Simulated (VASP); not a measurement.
The system is Ba7Nb4MoO20.

```
Ba Nb Mo O
1.0
     5.97359    0.00000    0.00000
    -2.98680    5.17328    0.00000
     0.00000    0.00000   16.83119
Ba Nb Mo O
7 4 1 20
Direct
  0.33333 0.66667 0.82331
  0.66667 0.33333 0.17763
  0.00000 0.00000 0.99225
  0.33333 0.66667 0.57390
  0.66667 0.33333 0.42654
  0.00000 0.00000 0.28819
  0.00000 0.00000 0.72111
  0.66667 0.33333 0.90535
  0.33333 0.66667 0.34981
  0.66667 0.33333 0.65083
  0.00000 0.00000 0.50141
  0.33333 0.66667 0.09600
  0.66253 0.83126 0.13045
  0.16874 0.83126 0.13045
  0.16874 0.33747 0.13045
  0.32514 0.16257 0.86869
  0.83743 0.16257 0.86869
  0.83743 0.67486 0.86869
  0.49410 0.50590 0.29484
  0.49410 0.98820 0.29484
  0.01180 0.50590 0.29484
  0.50517 0.49483 0.70358
  0.50517 0.01033 0.70358
  0.98967 0.49483 0.70358
  0.67477 0.83739 0.43052
  0.16261 0.83739 0.43052
  0.16261 0.32523 0.43052
  0.32567 0.16284 0.56772
  0.83716 0.16284 0.56772
  0.83716 0.67433 0.56772
  0.33333 0.66667 0.98934
  0.66667 0.33333 0.01694
```

Measurements of this composition are mostly on another form, of space group No. 164.

| Property | Result |
| --- | --- |
| Program | VASP 6.6.1 |
| Task | relaxation of cell and atoms |
| Functional | LDA |
| Potentials or basis | VASP PAW LDA potentials, release 64 (Ba_sv, Nb_sv, Mo_sv, O) |
| Cutoff | 600 eV |
| k mesh | 6 × 6 × 2 |
| Occupations | gaussian, width 0.03 eV |
| Spin | no spin polarisation |

At the start: pressure -10.4 GPa; volume 16.25 Å³/atom.

Question: How do energy, volume and symmetry change on relaxing?

Answer: Over 32 steps the energy falls by 45.7 meV/atom and the volume is 14.83 Å³/atom (-8.8 %); space group P3m1 (No. 156, to 0.05 Å).

The path:
```tsv
step	energy change (eV)	largest force (eV/Å)	pressure (GPa)	volume (Å³)
1	0.0000	1.0996	-10.43	520.14
2	3.0152	6.9376	22.43	444.47
3	-1.1425	1.1214	-1.66	491.84
4	-1.1436	1.1827	-1.41	491.16
5	-1.3909	0.9183	0.17	475.74
6	-1.3993	0.5958	-0.13	478.08
7	-1.4266	0.7093	0.13	475.34
8	-1.4296	0.4567	0.07	476.00
9	-1.4481	0.3463	-0.04	475.16
10	-1.4482	0.3883	-0.05	475.10
11	-1.4505	0.5295	0.11	474.38
12	-1.4539	0.2183	0.04	474.69
13	-1.4566	0.1983	0.03	474.71
14	-1.4566	0.2364	0.02	474.71
15	-1.4586	0.1942	0.00	474.75
16	-1.4604	0.1154	-0.04	474.83
17	-1.4605	0.1457	-0.06	474.84
18	-1.4619	0.0798	-0.03	474.76
19	-1.4623	0.0666	-0.01	474.68
20	-1.4626	0.0334	0.00	474.64
21	-1.4629	0.1245	0.00	474.56
22	-1.4631	0.0860	0.00	474.54
23	-1.4634	0.0347	0.01	474.47
24	-1.4635	0.0319	0.01	474.48
25	-1.4636	0.0614	0.01	474.50
26	-1.4637	0.0378	0.00	474.52
27	-1.4638	0.0277	-0.02	474.57
28	-1.4638	0.0200	-0.01	474.55
29	-1.4638	0.0315	-0.02	474.54
30	-1.4639	0.0108	0.00	474.47
31	-1.4639	0.0112	0.00	474.47
32	-1.4639	0.0087	0.00	474.44
```

Final structure:
```
Ba Nb Mo O
1.0
     5.78915    0.00000    0.00000
    -2.89457    5.01355    0.00000
     0.00000    0.00000   16.34646
Ba Nb Mo O
7 4 1 20
Direct
  0.33333 0.66667 0.82426
  0.66667 0.33333 0.17633
  0.00000 0.00000 0.99391
  0.33333 0.66667 0.57456
  0.66667 0.33333 0.42604
  0.00000 0.00000 0.28577
  0.00000 0.00000 0.72575
  0.66667 0.33333 0.90276
  0.33333 0.66667 0.35001
  0.66667 0.33333 0.65082
  0.00000 0.00000 0.50173
  0.33333 0.66667 0.09741
  0.66713 0.83356 0.13197
  0.16644 0.83356 0.13197
  0.16644 0.33287 0.13197
  0.32101 0.16051 0.86669
  0.83949 0.16051 0.86669
  0.83949 0.67899 0.86669
  0.49546 0.50454 0.29386
  0.49546 0.99092 0.29386
  0.00908 0.50454 0.29386
  0.50372 0.49628 0.70463
  0.50372 0.00744 0.70463
  0.99256 0.49628 0.70463
  0.67320 0.83660 0.43021
  0.16340 0.83660 0.43021
  0.16340 0.32680 0.43021
  0.32874 0.16437 0.56779
  0.83563 0.16437 0.56779
  0.83563 0.67126 0.56779
  0.33333 0.66667 0.98946
  0.66667 0.33333 0.01575
```

Cost: the LDA cell relaxation behind this (32 atoms in its input) took 71 min of wall time on 8 MPI ranks of Intel Xeon 6975P-C (Granite Rapids). The command was `mpirun -np 8 vasp_std > vasp.out`. The host was shared, so the time is rough.
